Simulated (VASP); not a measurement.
**MnAu2: input slips in a relaxation and what they do**

Some relaxations of MnAu2 get a fault in the input on purpose. Which of them show, and how? The starting structure is a computed structure from the Materials Project. The first relaxation on each setting starts from this cell expanded by 3 % in volume.

Program: VASP 6.6.1. Level of theory: Kohn-Sham DFT with plane waves and PAW; PBEsol. Results are calculated unless marked as measured.

## 1. Set-up

Symmetry: I4/mmm, No. 139, tetragonal system. The conventional cell has a = 3.388 Å, b = 3.388 Å, c = 8.755 Å, α = 90.00°, β = 90.00°, γ = 90.00°. Nearest to Au lie 5 Mn at 2.78 to 2.97 Å and 5 Au at 2.81 to 2.86 Å. Nearest to Mn lie 10 Au at 2.78 to 2.97 Å. Farther neighbours are not listed.

As a file:

```xyz
3
Lattice="0.0000 -3.3882 0.0000 -3.3882 0.0000 0.0000 1.6941 -1.6941 -4.3777" Properties=species:S:1:pos:R:3 pbc="T T T"
Au   -1.6941   -1.6941   -1.4037
Au    0.0000   -3.3882   -2.9739
Mn    0.0000    0.0000    0.0000
```

## 2. Reference relaxation

This run starts from the cell of an earlier relaxation, which isn't shown; the restart sets up the plane waves anew.

INCAR reads:

```
SYSTEM = MnAu2
PREC = Accurate
ENCUT = 450
EDIFF = 1E-06
NELM = 100
ISMEAR = 1
SIGMA = 0.15
LREAL = .FALSE.
ALGO = Normal
GGA = PS
NBANDS = 28
ISPIN = 2
MAGMOM = 0 0 4
LASPH = .TRUE.
LMAXMIX = 4
LORBIT = 11
LWAVE = .FALSE.
LCHARG = .FALSE.
KPAR = 8
IBRION = 2
NSW = 50
ISIF = 3
EDIFFG = -0.006
```

POSCAR reads:

```
MnAu2
1.0
    0.0000000000     -3.3412600823      0.0000000000
   -3.3412600823      0.0000000000      0.0000000000
    1.6706300412     -1.6706300412     -4.2959495411
Au Mn
2 1
Direct
    0.3390409868      0.6609590132      0.3219180263
    0.6609590132      0.3390409868      0.6780819737
    0.0000000000      0.0000000000      0.0000000000
```

KPOINTS reads:

```
Automatic mesh
0
Gamma
12 12 12
0 0 0
```

The projector-augmented-wave data sets are Au and Mn_pv (PBE family, release 64).

Started as:

```bash
$ mpirun -np 8 vasp_std
```

Output:

```text
[banner, memory and clock lines left out]
running    8 mpi-ranks, on    1 nodes
 distrk:  each k-point on    1 cores,    8 groups
 distr:  one band on    1 cores,    1 groups

 POSCAR found type information on POSCAR AuMn
 POSCAR found :  2 types and       3 ions
|                                                                             |
|           W    W    AA    RRRRR   N    N  II  N    N   GGGG   !!!           |
|           W    W   A  A   R    R  NN   N  II  NN   N  G    G  !!!           |
|           W    W  A    A  R    R  N N  N  II  N N  N  G       !!!           |
|           W WW W  AAAAAA  RRRRR   N  N N  II  N  N N  G  GGG   !            |
|           WW  WW  A    A  R   R   N   NN  II  N   NN  G    G                |
|           W    W  A    A  R    R  N    N  II  N    N   GGGG   !!!           |
|                                                                             |
|     For optimal performance we recommend to set                             |
|       NCORE = 2 up to number-of-cores-per-socket                            |
|     NCORE specifies how many cores store one orbital (NPAR=cpu/NCORE).      |
|     This setting can greatly improve the performance of VASP for DFT.       |
|     The default, NCORE=1 might be grossly inefficient on modern             |
|     multi-core architectures or massively parallel machines. Do your        |
|     Unfortunately you need to use the default for GW and RPA                |
|     calculations (for HF NCORE is supported but not extensively tested      |
|     yet).                                                                   |
|                                                                             |

|                                                                             |
|               ----> ADVICE to this user running VASP <----                  |
|                                                                             |
|     You enforced a specific xc type in the INCAR file but a different       |
|     [... a line on the potential file left out ...]
|     I HOPE YOU KNOW WHAT YOU ARE DOING!                                     |
|                                                                             |

 LDA part: xc-table for (Slater+PW92), standard interpolation
 POSCAR, INCAR and KPOINTS ok, starting setup
 FFT: planning ... GRIDC
 FFT: planning ... GRID_SOFT
 FFT: planning ... GRID
 WAVECAR not read
 entering main loop
       N       E                     dE             d eps       ncg     rms          rms(c)
DAV:   1     0.275246502838E+03    0.27525E+03   -0.16766E+04 18624   0.121E+03
DAV:   2    -0.847946765038E+01   -0.28373E+03   -0.26653E+03 18628   0.337E+02
DAV:   3    -0.192612446438E+02   -0.10782E+02   -0.10619E+02 20172   0.736E+01
DAV:   4    -0.193717872838E+02   -0.11054E+00   -0.11049E+00 20428   0.730E+00
DAV:   5    -0.193737787446E+02   -0.19915E-02   -0.19914E-02 19720   0.986E-01    0.164E+01
DAV:   6    -0.180718600390E+02    0.13019E+01   -0.57841E+00 19500   0.270E+01    0.109E+01
DAV:   7    -0.179191331671E+02    0.15273E+00   -0.17879E+00 19672   0.268E+01    0.889E+00
DAV:   8    -0.177451222589E+02    0.17401E+00   -0.33871E-01 19668   0.680E+00    0.395E+00
DAV:   9    -0.177355985362E+02    0.95237E-02   -0.44969E-02 21140   0.263E+00    0.164E+00
DAV:  10    -0.177375726985E+02   -0.19742E-02   -0.13217E-02 19580   0.120E+00    0.208E-01
DAV:  11    -0.177378269214E+02   -0.25422E-03   -0.10000E-03 19796   0.349E-01    0.655E-02
DAV:  12    -0.177378472081E+02   -0.20287E-04   -0.13521E-04 19796   0.833E-02    0.345E-02
DAV:  13    -0.177378483887E+02   -0.11806E-05   -0.70465E-06 20392   0.188E-02    0.131E-02
DAV:  14    -0.177378479343E+02    0.45448E-06   -0.12486E-06 13252   0.842E-03
   1 F= -.17737848E+02 E0= -.17738214E+02  d E =-.177378E+02  mag=     3.9688
 curvature:   0.00 expect dE= 0.000E+00 dE for cont linesearch  0.000E+00
 trial: gam= 0.00000 g(F)=  0.405E-07 g(S)=  0.212E-04 ort = 0.000E+00 (trialstep = 0.100E+01)
 search vector abs. value=  0.213E-04
 bond charge predicted
       N       E                     dE             d eps       ncg     rms          rms(c)
DAV:   1    -0.177383190008E+02   -0.47061E-03   -0.68004E-03 19736   0.781E-01    0.180E-01
DAV:   2    -0.177379286926E+02    0.39031E-03   -0.14950E-03 19560   0.484E-01    0.171E-01
DAV:   3    -0.177378466949E+02    0.81998E-04   -0.25275E-04 19676   0.270E-01    0.608E-02
DAV:   4    -0.177378393088E+02    0.73862E-05   -0.28847E-05 19768   0.574E-02    0.273E-02
DAV:   5    -0.177378380882E+02    0.12205E-05   -0.24560E-06 17824   0.153E-02    0.133E-02
DAV:   6    -0.177378378922E+02    0.19600E-06   -0.16236E-06 15172   0.148E-02
   2 F= -.17737838E+02 E0= -.17738197E+02  d E =0.100420E-04  mag=     3.9680
 trial-energy change:    0.000010  1 .order   -0.000003   -0.000021    0.000015
 step:   0.5824(harm=  0.5824)  dis= 0.00002  next Energy=   -17.737854 (dE=-0.619E-05)
 bond charge predicted
       N       E                     dE             d eps       ncg     rms          rms(c)
DAV:   1    -0.177379322100E+02   -0.94122E-04   -0.12174E-03 19716   0.331E-01    0.758E-02
DAV:   2    -0.177378630119E+02    0.69198E-04   -0.26215E-04 19536   0.203E-01    0.720E-02
DAV:   3    -0.177378489975E+02    0.14014E-04   -0.44301E-05 19644   0.112E-01    0.253E-02
DAV:   4    -0.177378474758E+02    0.15218E-05   -0.49951E-06 18556   0.238E-02    0.114E-02
DAV:   5    -0.177378470409E+02    0.43482E-06   -0.39904E-07  9548   0.649E-03
   3 F= -.17737847E+02 E0= -.17738209E+02  d E =0.893323E-06  mag=     3.9684
 curvature:  -0.29 expect dE=-0.188E-05 dE for cont linesearch -0.104E-05
 trial: gam= 0.00000 g(F)=  0.107E-08 g(S)=  0.647E-05 ort =-0.871E-05 (trialstep = 0.916E+00)
 search vector abs. value=  0.647E-05
 reached required accuracy - stopping structural energy minimisation
```

Elapsed: 89 s, on 8 MPI ranks of AMD EPYC 7R43, shared host; peak memory 2.9 GiB; 12 min of CPU time.

Lines that name or quote the potential files are left out of all logs, and their timing lines are given in words.

From OUTCAR (step 2):

```text
ion  position               nearest neighbor table
   1  0.339  0.661  0.322-   3 2.74   3 2.74   3 2.74   3 2.74   2 2.77   2 2.81   2 2.81   2 2.81
                             2 2.81   3 2.91
   2  0.661  0.339  0.678-   3 2.74   3 2.74   3 2.74   3 2.74   1 2.77   1 2.81   1 2.81   1 2.81
                             1 2.81   3 2.91
   3  0.000  0.000  0.000-   1 2.74   2 2.74   2 2.74   1 2.74   2 2.74   1 2.74   1 2.74   2 2.74
                             1 2.91   2 2.91

  LATTYP: Found a body centered tetragonal cell.
 ALAT       =     3.3412600823
 C/A-ratio  =     2.5714547418

 Subroutine GETGRP returns: Found 16 space group operations
 (whereof 16 operations were pure point group operations)

The static configuration has the point symmetry D_4h.

 Found    163 irreducible k-points:

   k-points           NKPTS =    163   k-points in BZ     NKDIM =    163   number of bands    NBANDS=     28

   dimension x,y,z NGX =    24 NGY =   24 NGZ =   36
   dimension x,y,z NGXF=    48 NGYF=   48 NGZF=   72

   ENCUT  =  450.0 eV  33.07 Ry    5.75 a.u.   5.78  5.78  8.48*2*pi/ulx,y,z

   NELECT =      35.0000    total number of electrons

 k-points in reciprocal lattice and weights: Automatic mesh
   0.00000000  0.00000000  0.00000000       0.001
   0.08333333  0.00000000 -0.00000000       0.005
   0.16666667  0.00000000  0.00000000       0.005
   0.25000000  0.00000000  0.00000000       0.005
   0.33333333  0.00000000  0.00000000       0.005
   0.41666667  0.00000000 -0.00000000       0.005
   0.50000000  0.00000000  0.00000000       0.002
   0.08333333  0.08333333  0.00000000       0.002
   0.16666667  0.08333333  0.00000000       0.009
[...]
-0.08333333  0.08333333  0.41666667       0.002
   0.00000000  0.00000000  0.50000000       0.001

 average (electrostatic) potential at core
       1 -64.5826       2 -64.5826       3 -65.3450

 E-fermi :   9.1805

 spin component 1
 k-point     1 :       0.0000    0.0000    0.0000
  band No.  band energies     occupation
    ...
     15       6.2434      1.00000
     16       6.7097      1.00000
     17       6.7097      1.00000
     18       7.1774      1.00000
     19       7.5562      1.00000
     20      11.5520     -0.00000
     21      11.8381     -0.00000
     22      18.5319      0.00000
     23      18.5319      0.00000
     24      18.8513      0.00000
    ...

 k-point     2 :       0.0833    0.0000   -0.0000
  band No.  band energies     occupation
    ...
     15       6.2373      1.00000
     16       6.7006      1.00000
     17       7.0116      1.00000
     18       7.1593      1.00000
     19       7.6426      1.00000
     20      11.1956     -0.00000
     21      12.4680      0.00000
     22      16.8258      0.00000
     23      17.8529      0.00000
     24      18.1922      0.00000
    ...

 k-point     3 :       0.1667    0.0000    0.0000
  band No.  band energies     occupation
    ...
     15       6.3208      1.00000
     16       6.6832      1.00000
     17       7.1178      1.00000
     18       7.3726      1.00000
     19       7.8385      1.00000
     20      10.8501     -0.00000
     21      13.5029      0.00000
     22      14.5863      0.00000
     23      16.4751      0.00000
     24      18.0164      0.00000
    ...

 k-point     4 :       0.2500    0.0000    0.0000
  band No.  band energies     occupation
    ...
     15       6.4301      1.00000
     16       6.7281      1.00000
     17       7.0759      1.00000
     18       7.6436      1.00000
     19       7.9644      1.00000
     20      10.4331     -0.00000
     21      12.3732      0.00000
     22      14.5727      0.00000
     23      15.6862      0.00000
     24      18.2266      0.00000
    ...

 k-point     5 :       0.3333    0.0000    0.0000
  band No.  band energies     occupation
    ...
     15       6.5003      1.00000
     16       6.9515      1.00000
     17       7.0480      1.00000
     18       7.8330      1.00000
     19       7.9060      1.00000
     20       9.7523     -0.00000
     21      10.4945     -0.00000
     22      14.2482      0.00000
     23      16.8485      0.00000
     24      18.8642      0.00000
    ...

 k-point     6 :       0.4167    0.0000   -0.0000
  band No.  band energies     occupation
    ...
     16       7.0336      1.00000
     17       7.3131      1.00000
     18       7.6726      1.00000
     19       7.9752      1.00000
     20       8.6086      1.00000
     21       9.2836      0.04464
     22      13.8871      0.00000
     23      18.5628      0.00000
     24      19.8607      0.00000
     25      21.2462      0.00000
    ...

  Total        0.0081964      0.0081964      0.0163648      0.0000000      0.0000000     -0.0000000
  in kB        0.2739635      0.2739635      0.5469882      0.0000000      0.0000000     -0.0000000
  external PRESSURE =       0.3649717 kB  Pullay stress =       0.0000000 kB

  energy-cutoff  :      450.00
  volume of cell :       47.93
      direct lattice vectors                 reciprocal lattice vectors
     0.000000000 -3.340476196  0.000000000    -0.000000000 -0.299358517  0.116397447
    -3.340476196  0.000000000 -0.000000000    -0.299358517 -0.000000000 -0.116397447
     1.670238098 -1.670238098 -4.295626872     0.000000000 -0.000000000 -0.232794893

 POSITION                                       TOTAL-FORCE (eV/Angst)
 -----------------------------------------------------------------------------------
     -1.67024     -1.67024     -1.38286         0.000000     -0.000000     -0.000105
      0.00000     -3.34048     -2.91277        -0.000000      0.000000      0.000105
     -0.00000     -0.00000     -0.00000         0.000000     -0.000000      0.000000
 -----------------------------------------------------------------------------------
    total drift:                                0.000000      0.000000      0.000000

  FREE ENERGIE OF THE ION-ELECTRON SYSTEM (eV)
  ---------------------------------------------------
  free  energy   TOTEN  =       -17.7378470409 eV

  energy  without entropy=      -17.7389333882  energy(sigma->0) =      -17.73820916

 reached required accuracy - stopping structural energy minimisation

 total charge
# of ion       s       p       d       tot
------------------------------------------
    1        0.631   0.429   8.681   9.742
    2        0.631   0.429   8.681   9.742
    3        0.272   6.225   4.959  11.456
--------------------------------------------------
tot          1.535   7.083  22.322  30.940

 magnetization (x)
# of ion       s       p       d       tot
------------------------------------------
    1       -0.034  -0.027   0.097   0.037
    2       -0.034  -0.027   0.097   0.037
    3        0.024   0.015   3.747   3.787
--------------------------------------------------
tot         -0.043  -0.038   3.942   3.862

[... 6 further parts left out ...]
```

The cell holds one magnetic atom, so no antiferromagnetic order fits into it. The PAW data sets were made with PBE, which is usual practice but a small mismatch for other functionals. The run keeps the 16 symmetry operations of its start, so it cannot find a distortion of lower symmetry.

The reference relaxation ends at 15.978 Å³ an atom.

## 3. Relaxation with a smearing far too wide

A slip made on purpose: a smearing far too wide. Against step 2 the input has ISMEAR = 0 and SIGMA = 2 (also changed: NELM).

INCAR: that of step 2 with these lines changed.

```diff
@@ -4,5 +4,5 @@
 EDIFF = 1E-06
-NELM = 100
-ISMEAR = 1
-SIGMA = 0.15
+NELM = 60
+ISMEAR = 0
+SIGMA = 2
 LREAL = .FALSE.
```

POSCAR reads:

```
MnAu2
1.0
    0.0000000000     -3.4217849081      0.0000000000
   -3.4217849081      0.0000000000      0.0000000000
    1.7108924541     -1.7108924541     -4.4210032592
Au Mn
2 1
Direct
    0.3396722200      0.6603277800      0.3206555600
    0.6603277800      0.3396722200      0.6793444400
    0.0000000000      0.0000000000      0.0000000000
```

KPOINTS is that of step 2.

Started as:

```bash
$ mpirun -np 8 vasp_std
```

Output:

```text
[banner, memory and clock lines left out]
running    8 mpi-ranks, on    1 nodes
[...]
[... a notice as in an earlier step ...]

 [... a notice as in an earlier step ...]

 LDA part: xc-table for (Slater+PW92), standard interpolation
 POSCAR, INCAR and KPOINTS ok, starting setup
[...]
entering main loop
       N       E                     dE             d eps       ncg     rms          rms(c)
DAV:   1     0.268111509134E+03    0.26811E+03   -0.16800E+04 18752   0.119E+03
DAV:   2    -0.107850583192E+02   -0.27890E+03   -0.26316E+03 18660   0.331E+02
DAV:   3    -0.210913793081E+02   -0.10306E+02   -0.10141E+02 20332   0.713E+01
DAV:   4    -0.211996734531E+02   -0.10829E+00   -0.10823E+00 20392   0.712E+00
[...]
DAV:  20    -0.197167940089E+02   -0.40887E-04   -0.55708E-04 20612   0.196E-01    0.949E-03
DAV:  21    -0.197168034061E+02   -0.93972E-05   -0.74498E-05 22772   0.601E-02    0.580E-03
DAV:  22    -0.197168041346E+02   -0.72848E-06   -0.17309E-06 16752   0.921E-03
[...]
9 F= -.19879757E+02 E0= -.16925542E+02  d E =-.212790E-03  mag=     0.0000
  10 F= -.19879758E+02 E0= -.16925815E+02  d E =-.213859E-03  mag=     0.0000
  11 F= -.19879740E+02 E0= -.16926599E+02  d E =0.188579E-04  mag=     0.0000
  12 F= -.19879752E+02 E0= -.16926031E+02  d E =0.596814E-05  mag=     0.0000
  13 F= -.19879756E+02 E0= -.16925749E+02  d E =0.288602E-05  mag=     0.0000
  14 F= -.19879757E+02 E0= -.16925625E+02  d E =0.188349E-05  mag=     0.0000
  15 F= -.19879759E+02 E0= -.16925944E+02  d E =-.143637E-06  mag=     0.0000
  16 F= -.19879757E+02 E0= -.16925514E+02  d E =0.167318E-05  mag=     0.0000
  17 F= -.19879757E+02 E0= -.16925552E+02  d E =0.162399E-05  mag=     0.0000
  18 F= -.19879757E+02 E0= -.16925572E+02  d E =0.158643E-05  mag=     0.0000
  19 F= -.19879757E+02 E0= -.16925554E+02  d E =0.154788E-05  mag=     0.0000
  20 F= -.19879757E+02 E0= -.16925572E+02  d E =0.154842E-05  mag=     0.0000
  21 F= -.19879757E+02 E0= -.16925565E+02  d E =0.154059E-05  mag=     0.0000
  22 F= -.19879760E+02 E0= -.16925206E+02  d E =-.280187E-05  mag=     0.0000
 trial-energy change:   -0.000003  1 .order   -0.000004   -0.000005   -0.000002
 step:   1.0570(harm=  1.0570)  dis= 0.00020  next Energy=   -19.879762 (dE=-0.492E-05)
 reached required accuracy - stopping structural energy minimisation
```

Elapsed: 6.5 min, on 8 MPI ranks; peak memory 3.1 GiB.

Parts of OUTCAR (step 3):

```text
  Total       -0.0037863     -0.0037863      0.0129223      0.0000000      0.0000000     -0.0000000
  in kB       -0.1280284     -0.1280284      0.4369463      0.0000000      0.0000000     -0.0000000
  external PRESSURE =       0.0602965 kB  Pullay stress =       0.0000000 kB

 POSITION                                       TOTAL-FORCE (eV/Angst)
 -----------------------------------------------------------------------------------
     -1.65059     -1.65059     -1.38774         0.000000     -0.000000     -0.000869
      0.00000     -3.30119     -2.96020        -0.000000      0.000000      0.000869
      0.00000     -0.00000     -0.00000         0.000000      0.000000      0.000000
 -----------------------------------------------------------------------------------
    total drift:                               -0.000000      0.000000      0.000000

  FREE ENERGIE OF THE ION-ELECTRON SYSTEM (eV)
  ---------------------------------------------------
  free  energy   TOTEN  =       -19.8797596849 eV

  energy  without entropy=      -13.9706521472  energy(sigma->0) =      -16.92520592

 magnetization (x)
# of ion       s       p       d       tot
------------------------------------------
    1        0.000  -0.000   0.000   0.000
    2        0.000  -0.000   0.000   0.000
    3       -0.000   0.000   0.000   0.000
--------------------------------------------------
tot          0.000   0.000   0.000   0.000

[... 2 parts as in an earlier step ...]

[... 2 further parts left out ...]
[key lines of the parts left out:]
E-fermi :   9.2960
```

Logs of long relaxations may skip ionic steps without a mark.

With a smearing far too wide the cell ends at 15.794 Å³ an atom, -1.15 % from the reference, with the moments of the reference lost, a by -1.2 % and c by +1.2 %.

[end of part 1 of 2]

[Lines on the potential files, build, host, timing and source positions are cut from VASP's logs without a mark.]

[Logs are printed without paths, hosts, clocks, repeated set-up lines and the standing remarks that a program may print on its own settings, such as how far it seeks lower states.]

[Hosts, paths, dates, database ids (printed as entryN), source tags and the programs' standing remarks are cut or masked in the printed files.]
